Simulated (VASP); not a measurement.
# Mn3Sn: the relaxed cell at several levels, part 2 of 4

Aim: relax Mn3Sn at several levels and hold each cell against experiment. The start is a cell from a database of measured crystal structures.

VASP 6.6.1, plane waves and PAW; the level of theory is named at each step.

Still holding for the runs below: The k-mesh is coarse for a metal.

So far: Set-up; Relaxation with LDA.

## (2) Relaxation with LDA (continued)

Level of this step: LDA, spin-polarised from a ferromagnetic start; plane waves and PAW (Mn_pv, Sn_d) (VASP).

The steps of the relaxation:

```csv
step,energy less that of the first step (eV),largest force (eV/Å),pressure (GPa),volume (Å³)
1,0.0000,0.4798,-15.24,126.12
2,-2.2434,1.2875,0.67,100.67
3,-2.2440,1.2886,1.20,100.39
4,-2.5788,0.6612,7.12,97.91
5,-2.5990,0.3885,9.60,97.17
6,-2.8018,0.0318,2.28,100.84
7,-2.8166,0.0904,-0.13,102.31
8,-2.8439,0.0165,-0.38,102.37
9,-2.8533,0.0512,-0.57,102.41
10,-2.8535,0.0606,-0.59,102.41
11,-2.8542,0.0221,0.34,101.99
12,-2.8543,0.0314,0.13,102.09
13,-2.8545,0.0217,0.13,102.14
14,-2.8547,0.0085,-0.02,102.26
```

```csv
"conventional cell, symmetrised",before,after,change
a (Å),5.670,5.325,-6.1 %
b (Å),5.670,5.325,-6.1 %
c (Å),4.530,4.164,-8.1 %
volume (Å³/atom),15.77,12.78,-18.9 %
```

The atoms that moved most (Å, as changes of fractional coordinates times the final cell):

```csv
atom,dx,dy,dz,length
Mn5,0.150,-0.086,0.000,0.173
Mn2,-0.150,0.086,0.000,0.173
Mn3,-0.150,-0.086,0.000,0.173
Mn6,0.150,0.086,0.000,0.173
Mn4,0.000,-0.173,0.000,0.173
Mn1,0.000,0.173,0.000,0.173
```

Final coordinates:

```cif
data_structure
_symmetry_space_group_name_H-M 'P 1'
_symmetry_Int_Tables_number 1
_cell_length_a 5.3253
_cell_length_b 5.3253
_cell_length_c 4.1639
_cell_angle_alpha 90.000
_cell_angle_beta 90.000
_cell_angle_gamma 120.000
_cell_volume 102.26
loop_
_atom_site_label
_atom_site_type_symbol
_atom_site_fract_x
_atom_site_fract_y
_atom_site_fract_z
_atom_site_occupancy
Mn1 Mn 0.85175 0.70351 0.25000 1
Mn2 Mn 0.14825 0.85175 0.75000 1
Mn3 Mn 0.29649 0.14825 0.25000 1
Mn4 Mn 0.14825 0.29649 0.75000 1
Mn5 Mn 0.85175 0.14825 0.25000 1
Mn6 Mn 0.70351 0.85175 0.75000 1
Sn7 Sn 0.33333 0.66667 0.25000 1
Sn8 Sn 0.66667 0.33333 0.75000 1
```

Numbers from this step:

```yaml
electrons: 106
bands: 83
irreducible_k_points: 15
symmetry_operations: 24
free_energy_toten: -68.3362 eV
energy_at_zero_smearing: -68.2876 eV
fermi_energy: 11.08 eV
pressure: -0.02461 GPa
moment_of_the_cell_from_the_last_line_of_the_log: 8.122 μB
metallic: yes
scf_cycles_over_all_ionic_steps: 122
```

Spin moment in the PAW sphere by atom:

```csv
atom,spin moment in the PAW sphere (μB)
Mn1,1.33
Mn2,1.33
Mn3,1.33
Mn4,1.33
Mn5,1.33
Mn6,1.33
Sn7,-0.05
Sn8,-0.05
```

It ends with a largest force of 0.009 eV/Å and a pressure of -0.02 GPa. The volume lies -18.9 % from that of the database's start, which holds the thermal and zero-point expansion of its experiment. That is far more than a functional's usual error. The conventional cell has a = 5.325 and c = 4.164 Å. The largest moment is 1.33 μB.

## (3) Relaxation with PBEsol

This step: PBEsol, spin-polarised from a ferromagnetic start; plane waves and PAW (Mn_pv, Sn_d) (VASP 6.6.1).

PBEsol restores the gradient expansion of exchange and is tuned for the cells of solids.

Contents of INCAR:

```
SYSTEM = Mn3Sn
PREC = Accurate
ENCUT = 520
EDIFF = 1E-06
NELM = 100
ISMEAR = -1
SIGMA = 0.05
LREAL = .FALSE.
ALGO = Normal
GGA = PS
NBANDS = 83
ISPIN = 2
MAGMOM = 4 4 4 4 4 4 0 0
LASPH = .TRUE.
LMAXMIX = 4
LORBIT = 11
LWAVE = .FALSE.
LCHARG = .FALSE.
KPAR = 8
IBRION = 2
NSW = 60
ISIF = 3
EDIFFG = -0.01
```

Contents of POSCAR:

```
Mn3Sn
1.0
    5.6700000000      0.0000000000      0.0000000000
   -2.8350000000      4.9103640395      0.0000000000
    0.0000000000      0.0000000000      4.5300000000
Mn Sn
6 2
Direct
    0.8330000000      0.6660000000      0.2500000000
    0.1670000000      0.8330000000      0.7500000000
    0.3340000000      0.1670000000      0.2500000000
    0.1670000000      0.3340000000      0.7500000000
    0.8330000000      0.1670000000      0.2500000000
    0.6660000000      0.8330000000      0.7500000000
    0.3333333333      0.6666666667      0.2500000000
    0.6666666667      0.3333333333      0.7500000000
```

Contents of KPOINTS:

```
Automatic mesh
0
Gamma
5 5 5
0 0 0
```

The projector-augmented-wave data sets are Mn_pv and Sn_d (PBE family, release 64).

The run is started by

```bash
$ mpirun -np 8 vasp_std
```

What it wrote:

```text
[banner, memory and clock lines left out]
running    8 mpi-ranks, on    1 nodes
 distrk:  each k-point on    1 cores,    8 groups
 distr:  one band on    1 cores,    1 groups

 POSCAR found type information on POSCAR MnSn
 POSCAR found :  2 types and       8 ions
 [... a notice as in an earlier step ...]

 [... a notice as in an earlier step ...]

 LDA part: xc-table for (Slater+PW92), standard interpolation
 POSCAR, INCAR and KPOINTS ok, starting setup
 FFT: planning ... GRIDC
 FFT: planning ... GRID_SOFT
 FFT: planning ... GRID
 WAVECAR not read
 entering main loop
       N       E                     dE             d eps       ncg     rms          rms(c)
DAV:   1     0.140167516109E+04    0.14017E+04   -0.52968E+04  5186   0.195E+03
DAV:   2     0.122513564860E+03   -0.12792E+04   -0.12066E+04  4980   0.570E+02
DAV:   3    -0.593012335891E+02   -0.18181E+03   -0.16870E+03  5048   0.198E+02
DAV:   4    -0.694884665433E+02   -0.10187E+02   -0.10091E+02  5478   0.488E+01
DAV:   5    -0.697180195456E+02   -0.22955E+00   -0.22947E+00  5549   0.794E+00    0.275E+01
DAV:   6    -0.655198774549E+02    0.41981E+01   -0.33468E+01  5370   0.374E+01    0.195E+01
DAV:   7    -0.645004438149E+02    0.10194E+01   -0.58488E+00  5335   0.167E+01    0.688E+00
DAV:   8    -0.644883250171E+02    0.12119E-01   -0.22917E-01  5581   0.188E+00    0.327E+00
DAV:   9    -0.644494134663E+02    0.38912E-01   -0.52148E-02  6091   0.115E+00    0.100E+00
DAV:  10    -0.644520932254E+02   -0.26798E-02   -0.14960E-02  5350   0.717E-01    0.349E-01
DAV:  11    -0.644518778236E+02    0.21540E-03   -0.11004E-03  6425   0.235E-01    0.122E-01
DAV:  12    -0.644518990918E+02   -0.21268E-04   -0.16466E-04  5433   0.641E-02    0.626E-02
DAV:  13    -0.644519034369E+02   -0.43451E-05   -0.13466E-05  5663   0.208E-02    0.122E-02
DAV:  14    -0.644519021353E+02    0.13016E-05   -0.35306E-06  4762   0.113E-02    0.514E-03
DAV:  15    -0.644519014419E+02    0.69338E-06   -0.38987E-07  2712   0.357E-03
   1 F= -.64451901E+02 E0= -.64431267E+02  d E =-.644519E+02  mag=    19.0058
 curvature:   0.00 expect dE= 0.000E+00 dE for cont linesearch  0.000E+00
 trial: gam= 0.00000 g(F)=  0.468E-01 g(S)=  0.840E+00 ort = 0.000E+00 (trialstep = 0.100E+01)
 search vector abs. value=  0.887E+00
 bond charge predicted
       N       E                     dE             d eps       ncg     rms          rms(c)
DAV:   1    -0.100773689170E+03   -0.36322E+02   -0.38576E+02  5400   0.150E+02    0.612E+01
DAV:   2    -0.714082495719E+02    0.29365E+02   -0.14126E+02  5246   0.872E+01    0.336E+01
DAV:   3    -0.659441416765E+02    0.54641E+01   -0.26720E+01  5662   0.392E+01    0.134E+01
DAV:   4    -0.653464403645E+02    0.59770E+00   -0.16201E+00  5615   0.639E+00    0.694E+00
DAV:   5    -0.651134233426E+02    0.23302E+00   -0.29464E-01  6702   0.335E+00    0.274E+00
DAV:   6    -0.650725695558E+02    0.40854E-01   -0.12083E-01  5180   0.224E+00    0.796E-01
DAV:   7    -0.650693344993E+02    0.32351E-02   -0.95672E-03  6147   0.498E-01    0.198E-01
DAV:   8    -0.650694679890E+02   -0.13349E-03   -0.55026E-04  6238   0.132E-01    0.831E-02
DAV:   9    -0.650694743693E+02   -0.63803E-05   -0.54656E-05  6431   0.537E-02    0.268E-02
DAV:  10    -0.650694638216E+02    0.10548E-04   -0.11890E-05  5410   0.184E-02    0.992E-03
DAV:  11    -0.650694615562E+02    0.22654E-05   -0.13295E-06  3615   0.756E-03    0.479E-03
DAV:  12    -0.650694608572E+02    0.69900E-06   -0.24732E-07  2684   0.333E-03
   2 F= -.65069461E+02 E0= -.65032934E+02  d E =-.617559E+00  mag=    11.4717
[... from here on, the cycles between the ionic steps are left out ...]
   3 F= -.54864643E+02 E0= -.54805409E+02  d E =0.958726E+01  mag=    -0.0024
   4 F= -.63821117E+02 E0= -.63737642E+02  d E =0.630785E+00  mag=     0.0058
   5 F= -.63022017E+02 E0= -.62950871E+02  d E =0.142988E+01  mag=     0.0003
   6 F= -.64099357E+02 E0= -.64020261E+02  d E =0.352545E+00  mag=     0.0003
   7 F= -.64107671E+02 E0= -.64029388E+02  d E =0.344230E+00  mag=     0.0000
   8 F= -.64241396E+02 E0= -.64160708E+02  d E =-.133724E+00  mag=    -0.0003
   9 F= -.64307061E+02 E0= -.64230689E+02  d E =-.199389E+00  mag=    -0.0002
  10 F= -.64346262E+02 E0= -.64269463E+02  d E =-.392010E-01  mag=    -0.0070
  11 F= -.64420425E+02 E0= -.64341113E+02  d E =-.113364E+00  mag=     0.0004
  12 F= -.64361498E+02 E0= -.64286673E+02  d E =-.544378E-01  mag=    -0.0000
  13 F= -.64431887E+02 E0= -.64352668E+02  d E =-.124827E+00  mag=    -0.0001
  14 F= -.64475008E+02 E0= -.64394688E+02  d E =-.431211E-01  mag=     0.0001
  15 F= -.64507634E+02 E0= -.64425657E+02  d E =-.757472E-01  mag=    -0.0001
  16 F= -.64510642E+02 E0= -.64428944E+02  d E =-.787550E-01  mag=     0.0000
  17 F= -.64525813E+02 E0= -.64445049E+02  d E =-.151704E-01  mag=    -0.0001
  18 F= -.64554091E+02 E0= -.64476346E+02  d E =-.434492E-01  mag=     0.0001
  19 F= -.64556577E+02 E0= -.64480168E+02  d E =-.459351E-01  mag=    -0.0001
  20 F= -.64556629E+02 E0= -.64480041E+02  d E =-.459868E-01  mag=    -0.0029
  21 F= -.64558428E+02 E0= -.64481941E+02  d E =-.179889E-02  mag=     0.0005
  22 F= -.64560303E+02 E0= -.64484046E+02  d E =-.367417E-02  mag=    -0.0001
  23 F= -.64561478E+02 E0= -.64485080E+02  d E =-.117514E-02  mag=    -0.0008
  24 F= -.64562527E+02 E0= -.64485899E+02  d E =-.222398E-02  mag=     0.0000
  25 F= -.64561724E+02 E0= -.64484625E+02  d E =-.142122E-02  mag=    -0.0007
  26 F= -.64562689E+02 E0= -.64485919E+02  d E =-.238579E-02  mag=     0.0001
  27 F= -.64562689E+02 E0= -.64485930E+02  d E =-.238588E-02  mag=     0.0014
  28 F= -.64562791E+02 E0= -.64486095E+02  d E =-.101871E-03  mag=    -0.0001
 ZBRENT: can't locate minimum, use default step
 trial-energy change:   -0.000102  1 .order   -0.000101   -0.000115   -0.000088
 step:   1.2458(harm=  1.3595)  dis= 0.00107  next Energy=   -64.562939 (dE=-0.250E-03)
 bond charge predicted
       N       E                     dE             d eps       ncg     rms          rms(c)
DAV:   1    -0.645636606269E+02   -0.86968E-03   -0.55032E-02  6932   0.247E+00    0.373E-01
DAV:   2    -0.645631920667E+02    0.46856E-03   -0.14079E-02  5082   0.737E-01    0.109E-01
DAV:   3    -0.645629784937E+02    0.21357E-03   -0.70291E-04  5758   0.145E-01    0.450E-02
DAV:   4    -0.645629302878E+02    0.48206E-04   -0.76948E-05  6924   0.488E-02    0.156E-02
DAV:   5    -0.645629285985E+02    0.16894E-05   -0.12952E-05  5770   0.208E-02    0.125E-02
DAV:   6    -0.645629302754E+02   -0.16769E-05   -0.25283E-06  3720   0.839E-03    0.193E-02
DAV:   7    -0.645629276397E+02    0.26356E-05   -0.31757E-06  2800   0.733E-03    0.568E-03
DAV:   8    -0.645629276240E+02    0.15676E-07   -0.38076E-07  2541   0.288E-03
  29 F= -.64562928E+02 E0= -.64486420E+02  d E =-.238544E-03  mag=     0.0001
 curvature:  -0.68 expect dE=-0.194E-04 dE for cont linesearch -0.730E-07
 trial: gam= 0.05541 g(F)=  0.710E-05 g(S)=  0.215E-04 ort = 0.632E-05 (trialstep = 0.498E+00)
 search vector abs. value=  0.304E-04
 reached required accuracy - stopping structural energy minimisation
```

The job ended after 12 min (8 MPI ranks of Intel Xeon 6975P-C (Granite Rapids), shared host; peak memory 3.8 GiB).

From OUTCAR (step 3):

```text
 Found     15 irreducible k-points:

   NELECT =     106.0000    total number of electrons

 E-fermi :  11.3186

 spin component 1
 k-point     1 :       0.0000    0.0000    0.0000
  band No.  band energies     occupation
    ...
     49      10.0795      1.00000
     50      11.1242      0.97991
     51      11.1242      0.97991
     52      11.2892      0.64249
     53      11.2892      0.64249
     54      11.4236      0.10896
     55      11.4236      0.10896
     56      11.6210      0.00236
     57      11.6210      0.00236
     58      11.8689      0.00002
    ...

 k-point     2 :       0.2000    0.0000    0.0000
  band No.  band energies     occupation
    ...
     48      10.1056      1.00000
     49      10.2298      1.00000
     50      11.0413      0.99611
     51      11.0722      0.99281
     52      11.2110      0.89586
     53      11.3239      0.47336
     54      11.3415      0.38702
     55      11.4575      0.05850
     56      11.5654      0.00712
     57      11.6267      0.00210
    ...

 k-point     3 :       0.4000    0.0000    0.0000
  band No.  band energies     occupation
    ...
     51      10.8958      0.99979
     52      10.9156      0.99968
     53      11.0685      0.99331
     54      11.1950      0.92213
     55      11.2300      0.85455
     56      11.3829      0.21629
     57      11.6221      0.00230
     58      11.6645      0.00099
     59      11.7300      0.00027
     60      12.2649      0.00000
    ...

 k-point     4 :       0.2000    0.2000    0.0000
  band No.  band energies     occupation
    ...
     48      10.1380      1.00000
     49      10.3370      1.00000
     50      10.7033      1.00000
     51      10.9683      0.99909
     52      10.9771      0.99892
     53      11.3190      0.49781
     54      11.3544      0.32825
     55      11.3976      0.17081
     56      11.4233      0.10957
     57      11.5242      0.01608
    ...

  Total       -0.0196927     -0.0196927     -0.0527675     -0.0000000      0.0000000      0.0000000
  in kB       -0.3056056     -0.3056056     -0.8188838     -0.0000000      0.0000000      0.0000000
  external PRESSURE =      -0.4766983 kB  Pullay stress =       0.0000000 kB

  energy-cutoff  :      520.00
  volume of cell :      103.24
      direct lattice vectors                 reciprocal lattice vectors
     5.389083713  0.000000000 -0.000000000     0.185560302  0.107133290  0.000000000
    -2.694541857  4.667083399  0.000000000    -0.000000000  0.214266580  0.000000000
     0.000000000 -0.000000000  4.104819422     0.000000000 -0.000000000  0.243616076

 POSITION                                       TOTAL-FORCE (eV/Angst)
 -----------------------------------------------------------------------------------
      2.69454      3.29487      1.02620        -0.000000      0.004954      0.000000
     -1.50617      3.98098      3.07861        -0.004290      0.002477      0.000000
      1.18837      0.68611      1.02620        -0.004290     -0.002477     -0.000000
      0.00000      1.37221      3.07861        -0.000000     -0.004954     -0.000000
      4.20071      0.68611      1.02620         0.004290     -0.002477     -0.000000
      1.50617      3.98098      3.07861         0.004290      0.002477      0.000000
     -0.00000      3.11139      1.02620        -0.000000     -0.000000     -0.000000
      2.69454      1.55569      3.07861        -0.000000     -0.000000      0.000000
 -----------------------------------------------------------------------------------
    total drift:                               -0.000000      0.000000      0.000000

  FREE ENERGIE OF THE ION-ELECTRON SYSTEM (eV)
  ---------------------------------------------------
  free  energy   TOTEN  =       -64.5629276240 eV

  energy  without entropy=      -64.4099120074  energy(sigma->0) =      -64.48641982

 total charge
# of ion       s       p       d       tot
------------------------------------------
    1        0.373   6.338   5.236  11.947
    2        0.373   6.338   5.236  11.947
    3        0.373   6.338   5.236  11.947
    4        0.373   6.338   5.236  11.947
    5        0.373   6.338   5.236  11.947
    6        0.373   6.338   5.236  11.947
    7        1.082   1.470  10.111  12.663
    8        1.082   1.470  10.111  12.663
--------------------------------------------------
tot          4.401  40.968  51.639  97.009

 magnetization (x)
# of ion       s       p       d       tot
------------------------------------------
    1        0.000   0.000  -0.000  -0.000
    2        0.000   0.000  -0.000  -0.000
    3        0.000   0.000  -0.000  -0.000
    4        0.000   0.000  -0.000  -0.000
    5        0.000   0.000  -0.000  -0.000
    6        0.000   0.000  -0.000  -0.000
    7        0.000   0.000  -0.000   0.000
    8        0.000   0.000  -0.000   0.000
--------------------------------------------------
tot          0.000   0.000  -0.000  -0.000

[... 9 parts as in an earlier step ...]

[... 9 further parts left out ...]
```

CONTCAR:

```
Mn3Sn
   1.00000000000000
     5.3890837132959009    0.0000000000000000   -0.0000000000000000
    -2.6945418566479504    4.6670833988701261    0.0000000000000000
     0.0000000000000000   -0.0000000000000000    4.1048194224978189
  Mn              Sn
     6     2
Direct
     0.8529905742724091    0.7059811485448184    0.2500000000000000
     0.1470094257275667    0.8529905742724091    0.7500000000000000
     0.2940188514551573    0.1470094257275908    0.2500000000000000
     0.1470094257275908    0.2940188514551817    0.7500000000000000
     0.8529905742724335    0.1470094257275908    0.2500000000000000
     0.7059811485448425    0.8529905742724092    0.7500000000000000
     0.3333333332999970    0.6666666667000030    0.2500000000000000
     0.6666666667000030    0.3333333332999970    0.7500000000000000
```

The moments of the start collapse, so the state is non-magnetic; other starts or orders were not tried. The PAW data sets were made with PBE, which is usual practice but a small mismatch for other functionals.

Step by step (22 of 29):

```csv
step,energy less that of the first step (eV),largest force (eV/Å),pressure (GPa),volume (Å³)
1,0.0000,0.4019,-8.60,126.12
2,-0.6176,1.2201,-8.20,111.30
4,0.6308,0.6714,-12.01,107.46
5,1.4299,0.4985,35.66,89.60
6,0.3525,0.6795,-1.52,101.74
8,0.2105,0.4959,3.45,99.63
9,0.1448,0.0678,8.91,98.24
10,0.1056,0.0013,8.03,98.75
12,0.0904,0.7925,4.59,103.44
13,0.0200,0.3675,5.39,101.24
14,-0.0231,0.2413,3.07,102.06
16,-0.0587,0.0086,-1.70,103.82
17,-0.0739,0.0246,-1.42,103.64
18,-0.1022,0.0929,-0.54,103.07
20,-0.1047,0.1256,-0.16,102.85
21,-0.1065,0.0960,0.17,102.79
22,-0.1084,0.0138,0.91,102.61
24,-0.1106,0.0073,0.26,103.07
25,-0.1098,0.0332,-0.52,103.63
26,-0.1108,0.0149,-0.01,103.24
28,-0.1109,0.0098,0.00,103.23
29,-0.1110,0.0050,-0.05,103.24
```

```csv
"conventional cell, symmetrised",before,after,change
a (Å),5.670,5.389,-5.0 %
b (Å),5.670,5.389,-5.0 %
c (Å),4.530,4.105,-9.4 %
volume (Å³/atom),15.77,12.91,-18.1 %
```

The atoms that moved most (Å, as changes of fractional coordinates times the final cell):

```csv
atom,dx,dy,dz,length
Mn4,0.000,-0.187,0.000,0.187
Mn1,0.000,0.187,0.000,0.187
Mn3,-0.162,-0.093,0.000,0.187
Mn6,0.162,0.093,0.000,0.187
Mn2,-0.162,0.093,0.000,0.187
Mn5,0.162,-0.093,0.000,0.187
```

The relaxed structure:

```xyz
8
Lattice="5.3891 0.0000 0.0000 -2.6945 4.6671 0.0000 0.0000 0.0000 4.1048" Properties=species:S:1:pos:R:3 pbc="T T T"
Mn    2.6945    3.2949    1.0262
Mn   -1.5062    3.9810    3.0786
Mn    1.1884    0.6861    1.0262
Mn    0.0000    1.3722    3.0786
Mn    4.2007    0.6861    1.0262
Mn    1.5062    3.9810    3.0786
Sn    0.0000    3.1114    1.0262
Sn    2.6945    1.5557    3.0786
```

This step gave:

| Quantity | Value |
| --- | --- |
| free energy (TOTEN) | -64.5629 eV |
| energy at zero smearing | -64.4864 eV |
| Fermi energy | 11.32 eV |
| pressure | -0.04767 GPa |
| SCF cycles over all ionic steps | 297 |

The spin moment in the PAW sphere vanishes on all atoms.

It ends at 12.91 Å³/atom, -18.1 % from the start, with -0.05 GPa left. The conventional cell has a = 5.389 and c = 4.105 Å. The moments are lost on the way, which shrinks a magnet's cell; a magnetic solution may have been missed. That is far more than a functional's usual error.

(Continued in part 3 of 4.)

[Lines on the potential files, build, host, timing and source positions are cut from VASP's logs without a mark.]

[Logs are printed without paths, hosts, clocks, repeated set-up lines and the standing remarks that a program may print on its own settings, such as how far it seeks lower states.]

[Hosts, paths, dates, database ids (printed as entryN), source tags and the programs' standing remarks are cut or masked in the printed files.]

[A measured line is paired with the nearest computed mode of its activity, which favours agreement.]

[In band tables of VASP the shares of atoms and orbitals are scaled to a sum of 1 inside the atoms' spheres.]
